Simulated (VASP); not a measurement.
Input of a VASP 6.6.1 run:

The input INCAR:

```
  PREC = Accurate
  ENCUT = 520
  EDIFF = 1E-8
  ISMEAR = -1
  SIGMA = 0.01
  LREAL = Auto
  LASPH = True
  NELM = 150
  ALGO = Normal
  ISIF = 2
  LWAVE = False
  LCHARG = False
  ISPIN = 2
  MAGMOM = 1 0 0 0 0 0 0 0 0 0 0 0 0 0 0 0 0 0 0 0 0 0 0 0
  LORBIT = 11
  GGA = PE
  LEFG = True
  NBANDS = 76
```

File KPOINTS:

```
Automatic mesh
0
Gamma
  3 3 3
```

POSCAR

```
Li15PbS8
1.0
    0.0000000000      5.6703356858      5.6703356858
    5.6703356858      0.0000000000      5.6703356858
    5.6703356858      5.6703356858      0.0000000000
Pb Li S
1 15 8
Direct
    0.3750000000      0.3750000000      0.3750000000
    0.3750000000      0.3750000000      0.8750000000
    0.3750000000      0.8750000000      0.3750000000
    0.3750000000      0.8750000000      0.8750000000
    0.8750000000      0.3750000000      0.3750000000
    0.8750000000      0.3750000000      0.8750000000
    0.8750000000      0.8750000000      0.3750000000
    0.8750000000      0.8750000000      0.8750000000
    0.1250000000      0.1250000000      0.1250000000
    0.1250000000      0.1250000000      0.6250000000
    0.1250000000      0.6250000000      0.1250000000
    0.1250000000      0.6250000000      0.6250000000
    0.6250000000      0.1250000000      0.1250000000
    0.6250000000      0.1250000000      0.6250000000
    0.6250000000      0.6250000000      0.1250000000
    0.6250000000      0.6250000000      0.6250000000
    0.0000000000      0.0000000000      0.0000000000
    0.0000000000      0.0000000000      0.5000000000
    0.0000000000      0.5000000000      0.0000000000
    0.0000000000      0.5000000000      0.5000000000
    0.5000000000      0.0000000000      0.0000000000
    0.5000000000      0.0000000000      0.5000000000
    0.5000000000      0.5000000000      0.0000000000
    0.5000000000      0.5000000000      0.5000000000
```

Potentials or basis: VASP PAW PBE potentials, release 64 (Pb_d, Li_sv, S).

The run is started by

```sh
$ cat potpaw_PBE.64/Pb_d/POTCAR potpaw_PBE.64/Li_sv/POTCAR potpaw_PBE.64/S/POTCAR > POTCAR
$ mpirun -np 1 vasp_std > vasp.out
```

Problem. What does it give for the net moment?

Solution. 0.34 μB per cell.

Problem. Predict the band gap on the k mesh.

Solution. None (metal or under the smearing width).

Problem. Estimate the largest force.

Solution. 3.762 eV/Å.

Problem. Predict the site moments.

Solution. Pb +0.02; Li +0.00; S -0.00, +0.00 μB.

Electric field gradients, principal values (V/Å²):
```
 atom     Vxx     Vyy     Vzz
 1 Pb   0.001   0.001  -0.003
 2 Li  -0.147  -0.237   0.384
 3 Li  -0.147  -0.237   0.384
 4 Li  -0.134  -0.237   0.371
 5 Li  -0.147  -0.237   0.384
 6 Li  -0.134  -0.237   0.371
 7 Li  -0.134  -0.237   0.371
 8 Li  -0.006  -0.006   0.012
 9 Li  -0.006  -0.006   0.012
10 Li  -0.075  -0.356   0.431
11 Li  -0.075  -0.356   0.431
12 Li  -0.063  -0.368   0.431
13 Li  -0.075  -0.356   0.431
14 Li  -0.063  -0.368   0.431
15 Li  -0.063  -0.368   0.431
16 Li  -0.006  -0.006   0.012
 17 S   2.738   2.738  -5.477
 18 S   2.737   2.738  -5.476
 19 S   2.737   2.738  -5.476
 20 S  -9.303  -9.304  18.607
 21 S   2.737   2.738  -5.476
 22 S  -9.303  -9.304  18.607
 23 S  -9.303  -9.304  18.607
 24 S  -9.303  -9.303  18.605
```

 Spin-orbit coupling is left out, which matters for the levels of Pb.

The VASP run behind this (24 atoms in its input) took 7.3 min on one MPI rank of Intel Xeon 6975P-C (Granite Rapids). The host was shared, so the time is rough.
